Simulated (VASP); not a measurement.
# ZrSeS (P3m1) in VASP: single point with PBEsol

Aim: the single point of ZrSeS with PBEsol.

Everything below comes from runs of VASP 6.6.1. Logs are shortened: lines on timing, memory, paths and dates and some standing lists are left out, and cuts for length are marked.

### 1 The cell of the first run

The structure is trigonal, space group P3m1 (No. 156). Conventional cell: a = 3.750 Å, b = 3.750 Å, c = 6.235 Å, α = 90.00°, β = 90.00°, γ = 120.00°. Zr (site symmetry 3m) has 3 S at 2.57 Å and 3 Se at 2.70 Å within 3.4 Å. Se (site symmetry 3m) has 3 Zr at 2.70 Å and 6 S at 3.70 to 3.89 Å and 6 Se at 3.75 Å within 3.9 Å. Within 3.4 Å of S (site symmetry 3m) lie 3 Zr at 2.57 Å.

### 2 Single point, PBEsol

Contents of INCAR:

```
PREC     = Accurate       # precision mode
ENCUT    = 500            # plane-wave cutoff, eV
EDIFF    = 1E-6           # SCF threshold, eV
ISMEAR   = 0              # smearing method
SIGMA    = 0.01           # smearing width, eV
LREAL    = False          # projectors in reciprocal space
LASPH    = True           # aspherical terms in the spheres
NELM     = 120            # most SCF steps
ALGO     = Normal         # electronic algorithm
ISIF     = 2              # what is computed and relaxed
LWAVE    = False          # write WAVECAR
LCHARG   = False          # write CHGCAR
GGA      = PS             # functional
NBANDS   = 19             # bands
GGA_COMPAT= False
```

Contents of KPOINTS:

```
regular mesh
0
Gamma
  6 6 2
```

Contents of POSCAR:

```
ZrSeS
1.0
    3.7500240000      0.0000000000      0.0000000000
   -1.8750120000      3.2476160000      0.0000000000
    0.0000000000      0.0000000000      6.2348210000
Zr Se S
1 1 1
Direct
    0.6666666667      0.3333333333      0.0125100000
    0.3333333333      0.6666666667      0.7533780000
    0.0000000000      0.0000000000      0.2341120000
```

Potentials or basis: VASP PAW PBE potentials, release 64 (Zr_sv, Se, S).

Run with:

```sh
> cat potpaw_PBE.64/Zr_sv/POTCAR potpaw_PBE.64/Se/POTCAR potpaw_PBE.64/S/POTCAR > POTCAR
> mpirun -np 1 vasp_std > vasp.out
```

OUTCAR:

```text
PREC = Accurate
   ENCUT = 500
   EDIFF = 1E-6
   ISMEAR = 0
   LREAL = False
   LASPH = True
   NELM = 120
   ISIF = 2
   GGA = PS

 ion  position               nearest neighbor table
   1  0.667  0.333  0.013-   3 2.57   3 2.57   3 2.57   2 2.70   2 2.70   2 2.70
   2  0.333  0.667  0.753-   1 2.70   1 2.70   1 2.70
   3  0.000  0.000  0.234-   1 2.57   1 2.57   1 2.57

  LATTYP: Found a hexagonal cell.
 ALAT       =     3.7500240000
 C/A-ratio  =     1.6626082926

  Lattice vectors:

 A1 = (   3.7500240000,   0.0000000000,   0.0000000000)
 A2 = (  -1.8750120000,   3.2476160000,   0.0000000000)
 A3 = (   0.0000000000,   0.0000000000,   6.2348210000)

Analysis of symmetry for initial positions (statically):
=====================================================================
 Subroutine PRICEL returns:
 Original cell was already a primitive cell.

 Routine SETGRP: Setting up the symmetry group for a
 hexagonal supercell.

 Subroutine GETGRP returns: Found  6 space group operations
 (whereof  6 operations were pure point group operations)
 out of a pool of 24 trial point group operations.

The static configuration has the point symmetry C_3v.

Analysis of symmetry for dynamics (positions and initial velocities):
=====================================================================
 Subroutine PRICEL returns:
 Original cell was already a primitive cell.

 Routine SETGRP: Setting up the symmetry group for a
 hexagonal supercell.

 Subroutine GETGRP returns: Found  6 space group operations
 (whereof  6 operations were pure point group operations)
 out of a pool of 24 trial point group operations.

The dynamic configuration has the point symmetry C_3v.

 Subroutine INISYM returns: Found  6 space group operations
 (whereof  6 operations are pure point group operations),
 and found     1 'primitive' translations

----------------------------------------------------------------------------------------

                                     Primitive cell

  volume of cell :      75.9316

  direct lattice vectors                    reciprocal lattice vectors
     3.750024000  0.000000000  0.000000000     0.266664960  0.153959089  0.000000000
    -1.875012000  3.247616000  0.000000000     0.000000000  0.307918178  0.000000000
     0.000000000  0.000000000  6.234821000     0.000000000  0.000000000  0.160389528

  length of vectors
     3.750024000  3.750023958  6.234821000     0.307918174  0.307918178  0.160389528

  position of ions in fractional coordinates (direct lattice)
     0.666666667  0.333333333  0.012510000
     0.333333333  0.666666667  0.753378000
     0.000000000  0.000000000  0.234112000

  ion indices of the primitive-cell ions
   primitive index   ion index
                 1           1
                 2           2
                 3           3

----------------------------------------------------------------------------------------

 KPOINTS: regular mesh

Automatic generation of k-mesh.
 Grid dimensions read from file:
 generate k-points for:    6    6    2

 Generating k-lattice:

  Cartesian coordinates                     Fractional coordinates (reciprocal lattice)
     0.044444160  0.025659848  0.000000000     0.166666667  0.000000000  0.000000000
     0.000000000  0.051319696  0.000000000     0.000000000  0.166666667  0.000000000
     0.000000000  0.000000000  0.080194764     0.000000000  0.000000000  0.500000000

  Length of vectors
     0.051319696  0.051319696  0.080194764

  Shift w.r.t. Gamma in fractional coordinates (k-lattice)
     0.000000000  0.000000000  0.000000000

 Subroutine IBZKPT returns following result:
 ===========================================

 Found     14 irreducible k-points:

 Following reciprocal coordinates:
            Coordinates               Weight
  0.000000  0.000000  0.000000      1.000000
  0.166667  0.000000  0.000000      6.000000
  0.333333  0.000000  0.000000      6.000000
  0.500000  0.000000  0.000000      3.000000
  0.166667  0.166667  0.000000      6.000000
  0.333333  0.166667  0.000000     12.000000
  0.333333  0.333333  0.000000      2.000000
  0.000000  0.000000  0.500000      1.000000
  0.166667  0.000000  0.500000      6.000000
  0.333333  0.000000  0.500000      6.000000
  0.500000  0.000000  0.500000      3.000000
  0.166667  0.166667  0.500000      6.000000
  0.333333  0.166667  0.500000     12.000000
  0.333333  0.333333  0.500000      2.000000
   k-points           NKPTS =     14   k-points in BZ     NKDIM =     14   number of bands    NBANDS=     19
   number of dos      NEDOS =    301   number of ions     NIONS =      3
   total plane-waves  NPLWV =  37632
   dimension x,y,z NGX =    28 NGY =   28 NGZ =   48
   dimension x,y,z NGXF=    56 NGYF=   56 NGZF=   96
   ions per type =               1   1   1
   NGX,Y,Z   is equivalent  to a cutoff of  12.41, 12.41, 12.80 a.u.
   NGXF,Y,Z  is equivalent  to a cutoff of  24.83, 24.83, 25.60 a.u.
 SYSTEM =  unknown system
   PREC   = accura    normal or accurate (medium, high low for compatibility)
   ISTART =      0    job   : 0-new  1-cont  2-samecut
   ICHARG =      2    charge: 1-file 2-atom 10-const
   ISPIN  =      1    spin polarized calculation?
   LNONCOLLINEAR =      F non collinear calculations
   LSORBIT =      F    spin-orbit coupling
   LASPH  =      T    aspherical Exc in radial PAW
   ENCUT  =  500.0 eV  36.75 Ry    6.06 a.u.   6.84  6.84 11.37*2*pi/ulx,y,z
   NELM   =    120;   NELMIN=  2; NELMDL= -5     # of ELM steps
   EDIFF  = 0.1E-05   stopping-criterion for ELM
   LREAL  =      F    real-space projection
   EDIFFG = 0.1E-04   stopping-criterion for IOM
   NSW    =      0    number of steps for IOM
   IBRION =     -1    ionic relax: 0-MD 1-quasi-New 2-CG
   NFREE  =      0    steps in history (QN), initial steepest desc. (CG)
   ISIF   =      2    stress and relaxation
   ISYM   =      2    0-nonsym 1-usesym 2-fastsym
   POTIM  = 0.5000    time-step for ionic-motion
   TEBEG  =    0.0;   TEEND  =   0.0 temperature during run
   PSTRESS=    0.0 pullay stress
   NELECT =      24.0000    total number of electrons
   NUPDOWN=      -1.0000    fix difference up-down
   EMIN   =  10.00;   EMAX   =-10.00  energy-range for DOS
   EFERMI =   0.00;   METHOD = LEGACY
   ISMEAR =     0;   SIGMA  =   0.01  broadening in eV -4-tet -1-fermi 0-gaus
   EFERMI_NEDOS =   21; number of points for ismear=-14 and -15
   IALGO  =     38    algorithm
   IMIX   =      4    mixing-type and parameters
     AMIX     =   0.40;   BMIX     =  1.00
     AMIX_MAG =   1.60;   BMIX_MAG =  1.00
  volume/ion in A,a.u.               =      25.31       170.80
  Fermi-wavevector in a.u.,A,eV,Ry     =   1.115161  2.107349 16.919996  1.243585
  Thomas-Fermi vector in A             =   2.251763
   LORBIT       =      0    0 simple, 1 ext, 2 COOP (PROOUT), +10 PAW based schemes
   GGA     = PS    functional components
   LHFCALC =     F    Hartree Fock is set to
   AEXX    =    0.0000 exact exchange contribution
   IVDW    =     0    specifies the selected vdW correction
   LEPSILON=     F    determine dielectric tensor
   LRPA    =     F    only Hartree local field effects (RPA)
 non-spin polarized calculation
 Gauss-broadening in eV      SIGMA  =   0.01
  energy-cutoff  :      500.00
  volume of cell :       75.93
 maximum number of plane-waves:      1943
 NGX is ok and might be reduce to    28
   NGX = 13   NGY = 13   NGZ = 23

 number of electron      24.0000000 magnetization

 Free energy of the ion-electron system (eV)
  ---------------------------------------------------
  ext. energy  EPLUGINS =         0.00000000
  ---------------------------------------------------
  free energy    TOTEN  =       -21.64232028 eV

  energy without entropy =      -21.64232028  energy(sigma->0) =      -21.64232028

 E-fermi :   4.0300     XC(G=0):  -9.4474

 val. band max:        3.9443615051   @ k =   0.0000   0.0000   0.0000
 cond. band min:       4.5538448983   @ k =   0.5000   0.0000   0.5000
 fundamental gap:      0.6094833932
 Fermi energy:         4.0299965074

 k-point     1 :       0.0000    0.0000    0.0000
  band No.  band energies     occupation
      1     -45.2621      2.00000
      2     -23.3458      2.00000
      3     -23.2171      2.00000
      4     -23.2171      2.00000
      5      -8.9662      2.00000
      6      -7.7066      2.00000
[... 11 lines left out ...]
     18       8.7642      0.00000
     19       9.3616      0.00000

 k-point     2 :       0.1667    0.0000    0.0000
  band No.  band energies     occupation
      1     -45.2586      2.00000
      2     -23.3341      2.00000
      3     -23.2710      2.00000
      4     -23.2287      2.00000
      5      -8.7146      2.00000
      6      -7.7411      2.00000
[... 11 lines left out ...]
     18       9.9758      0.00000
     19      10.9339      0.00000

 k-point     3 :       0.3333    0.0000    0.0000
  band No.  band energies     occupation
      1     -45.2514      2.00000
      2     -23.3777      2.00000
      3     -23.3093      2.00000
      4     -23.2518      2.00000
      5      -8.1894      2.00000
      6      -7.7749      2.00000
[... 11 lines left out ...]
     18      10.7448      0.00000
     19      11.4236      0.00000

 k-point     4 :       0.5000    0.0000    0.0000
  band No.  band energies     occupation
      1     -45.2478      2.00000
      2     -23.4294      2.00000
      3     -23.2974      2.00000
      4     -23.2633      2.00000
      5      -8.0177      2.00000
      6      -7.6576      2.00000
[... 11 lines left out ...]
     18      10.0693      0.00000
     19      11.2152      0.00000

 k-point     5 :       0.1667    0.1667    0.0000
  band No.  band energies     occupation
      1     -45.2532      2.00000
      2     -23.3406      2.00000
      3     -23.3162      2.00000
      4     -23.2562      2.00000
      5      -8.3101      2.00000
      6      -7.7866      2.00000
[... 11 lines left out ...]
     18      11.3513      0.00000
     19      12.3851      0.00000

 k-point     6 :       0.3333    0.1667    0.0000
  band No.  band energies     occupation
      1     -45.2478      2.00000
      2     -23.4015      2.00000
      3     -23.2990      2.00000
      4     -23.2904      2.00000
      5      -7.9436      2.00000
      6      -7.7371      2.00000
[... 11 lines left out ...]
     18      11.1495      0.00000
     19      11.6214      0.00000

 k-point     7 :       0.3333    0.3333    0.0000
  band No.  band energies     occupation
      1     -45.2460      2.00000
      2     -23.3668      2.00000
      3     -23.3586      2.00000
      4     -23.2921      2.00000
      5      -7.8241      2.00000
      6      -7.7060      2.00000
[... 11 lines left out ...]
     18      10.9225      0.00000
     19      12.9684      0.00000

 k-point     8 :       0.0000    0.0000    0.5000
  band No.  band energies     occupation
      1     -45.2621      2.00000
      2     -23.3460      2.00000
      3     -23.2171      2.00000
      4     -23.2171      2.00000
      5      -8.7804      2.00000
      6      -7.9810      2.00000
[... 11 lines left out ...]
     18       9.5610      0.00000
     19      10.7485      0.00000

 k-point     9 :       0.1667    0.0000    0.5000
  band No.  band energies     occupation
      1     -45.2586      2.00000
      2     -23.3343      2.00000
      3     -23.2709      2.00000
      4     -23.2287      2.00000
      5      -8.5379      2.00000
      6      -7.9741      2.00000
[... 11 lines left out ...]
     18      10.7972      0.00000
     19      11.4880      0.00000

 k-point    10 :       0.3333    0.0000    0.5000
  band No.  band energies     occupation
      1     -45.2514      2.00000
      2     -23.3776      2.00000
      3     -23.3094      2.00000
      4     -23.2518      2.00000
      5      -8.1255      2.00000
      6      -7.8415      2.00000
[... 11 lines left out ...]
     18      10.1569      0.00000
     19      10.8971      0.00000

 k-point    11 :       0.5000    0.0000    0.5000
  band No.  band energies     occupation
      1     -45.2478      2.00000
      2     -23.4293      2.00000
      3     -23.2975      2.00000
      4     -23.2633      2.00000
      5      -8.0793      2.00000
      6      -7.5799      2.00000
[... 11 lines left out ...]
     18       9.6892      0.00000
     19      10.4604      0.00000

 k-point    12 :       0.1667    0.1667    0.5000
  band No.  band energies     occupation
      1     -45.2532      2.00000
      2     -23.3406      2.00000
      3     -23.3164      2.00000
      4     -23.2562      2.00000
      5      -8.1611      2.00000
      6      -7.9523      2.00000
[... 11 lines left out ...]
     18      11.6163      0.00000
     19      12.0559      0.00000

 k-point    13 :       0.3333    0.1667    0.5000
  band No.  band energies     occupation
      1     -45.2478      2.00000
      2     -23.4015      2.00000
      3     -23.2991      2.00000
      4     -23.2904      2.00000
      5      -7.9756      2.00000
      6      -7.6997      2.00000
[... 11 lines left out ...]
     18      10.5307      0.00000
     19      11.2090      0.00000

 k-point    14 :       0.3333    0.3333    0.5000
  band No.  band energies     occupation
      1     -45.2460      2.00000
      2     -23.3668      2.00000
      3     -23.3585      2.00000
      4     -23.2922      2.00000
      5      -7.8252      2.00000
      6      -7.7081      2.00000
[... 11 lines left out ...]
     18      11.5698      0.00000
     19      11.6528      0.00000

------------------------ aborting loop because EDIFF is reached ----------------------------------------

  FORCE on cell =-STRESS in cart. coord.  units (eV):
  Direction    XX          YY          ZZ          XY          YZ          ZX
  --------------------------------------------------------------------------------------
  -------------------------------------------------------------------------------------
  Total       -1.2971117     -1.2971117     -0.5929983     -0.0000000      0.0000000      0.0000000
  in kB      -27.3693992    -27.3693984    -12.5124192     -0.0000000      0.0000000      0.0000000
  external PRESSURE =     -22.4170723 kB  Pullay stress =       0.0000000 kB

 VOLUME and BASIS-vectors are now :
 -----------------------------------------------------------------------------
  energy-cutoff  :      500.00
  volume of cell :       75.93
      direct lattice vectors                 reciprocal lattice vectors
     3.750024000  0.000000000  0.000000000     0.266664960  0.153959089  0.000000000
    -1.875012000  3.247616000  0.000000000     0.000000000  0.307918178  0.000000000
     0.000000000  0.000000000  6.234821000     0.000000000  0.000000000  0.160389528

 POSITION                                       TOTAL-FORCE (eV/Angst)
 -----------------------------------------------------------------------------------
      1.87501      1.08254      0.07800         0.000000     -0.000000      0.095885
     -0.00000      2.16508      4.69718        -0.000000      0.000000      0.080781
      0.00000      0.00000      1.45965        -0.000000      0.000000     -0.176666
 -----------------------------------------------------------------------------------
    total drift:                               -0.000000      0.000000      0.000432

  FREE ENERGIE OF THE ION-ELECTRON SYSTEM (eV)
  ---------------------------------------------------
  free  energy   TOTEN  =       -21.6423202785 eV

  energy  without entropy=      -21.6423202785  energy(sigma->0) =      -21.64232028
```

Run time: 24 s. Hardware: 1 thread of Intel Xeon 8481C, shared host; peak memory 0.19 GiB.

What came out:

```
Free energy            : -21.6423 eV
Pressure               : -2.2 GPa
Largest force          : 0.177 eV/Å
Band gap on the k mesh : 0.61 eV (least direct gap 1.21 eV)
```

Forces in eV/Å, atoms in the order of the input:
```
Zr   0.000  0.000  0.096
Se   0.000  0.000  0.081
S    0.000  0.000 -0.177
```

Stress tensor (GPa, compression positive):
```
-2.74  0.00  0.00
 0.00 -2.74  0.00
 0.00  0.00 -1.25
```

Levels at points of the mesh, in eV from the valence-band top:
| k point | band 8 | band 9 | band 10 | band 11 | band 12 | band 13 | band 14 | band 15 | band 16 | band 17 |
| --- | --- | --- | --- | --- | --- | --- | --- | --- | --- | --- |
| (0.00, 0.00, 0.00) | -2.90 | -2.90 | -0.22 | 0.00 | 0.00 | 1.21 | 1.21 | 1.90 | 4.62 | 4.62 |
| (0.50, 0.00, 0.00) | -2.88 | -2.65 | -2.63 | -1.87 | -1.17 | 0.78 | 2.76 | 3.04 | 5.19 | 5.22 |
| (0.00, 0.00, 0.50) | -2.88 | -2.88 | -1.83 | -0.10 | -0.10 | 1.18 | 1.18 | 2.22 | 4.90 | 4.90 |
| (0.50, 0.00, 0.50) | -3.37 | -2.75 | -2.45 | -1.03 | -0.99 | 0.61 | 2.76 | 3.02 | 4.82 | 5.16 |

Caveat: the k points lie up to 0.50 Å⁻¹ apart; semilocal functionals underestimate gaps, and a narrow one can read as zero; the PAW data sets were made with another functional, which shifts forces and pressure a little; this functional lacks dispersion, which binds layers or chains, so the pressure and a relaxed spacing across them are unreliable.
